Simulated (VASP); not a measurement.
RuRh:

```
Rh Ru
1.0
     2.70942    0.00000    0.00000
    -1.35471    2.34642    0.00000
     0.00000    0.00000    4.29837
Rh Ru
1 1
Direct
  0.66667 0.33333 0.00000
  0.00000 0.00000 0.50000
```

The cell comes from a database or a generator and needn't be the stable form of this composition.

```yaml
Program: VASP 6.6.1
Task: single point
Functional: PBEsol
Potentials_or_basis: VASP PAW PBE potentials, release 64 (Rh_pv, Ru_pv)
Cutoff: 520 eV
k_mesh: 11 × 11 × 6
Occupations: fermi-dirac, width 0.05 eV
Spin: no spin polarisation
```

On this cell: pressure -6.0 GPa; largest force under 0.003 eV/Å; band gap on the k mesh none (metal or under the smearing width).

The same run follows on a disturbed copy (atoms moved at random, drawn with an rms of 0.05 Å):

```xyz
2
Lattice="2.7094 0.0000 0.0000 -1.3547 2.3464 0.0000 0.0000 0.0000 4.2984" Properties=species:S:1:pos:R:3 pbc="T T T"
Rh    1.2761    0.8192   -0.0205
Ru    0.0148   -0.0026    2.1506
```

Task: What changes?

Result: The energy (extrapolated to zero smearing) moves by +17.4 meV/atom; pressure -5.4 GPa; largest force 0.684 eV/Å; band gap on the k mesh none (metal or under the smearing width).

Forces in eV/Å, atoms in the order of the input:
```
Rh   0.589 -0.257  0.234
Ru  -0.589  0.257 -0.234
```

Stress tensor (GPa, compression positive):
```
-6.17  0.95  0.31
 0.95 -5.38 -0.12
 0.31 -0.12 -4.70
```

Caveats: the PAW data sets were made with another functional, which shifts forces and pressure a little.

Run times: of two timed runs behind this (PBEsol single point; inputs of 2 atoms), the shorter needed 36 s of wall time and the longer 3 min, on one MPI rank of AMD EPYC 7R43 (Zen 3). Launch command: `mpirun -np 1 vasp_std > vasp.out`. The hosts were shared with other jobs, which can slow a run.
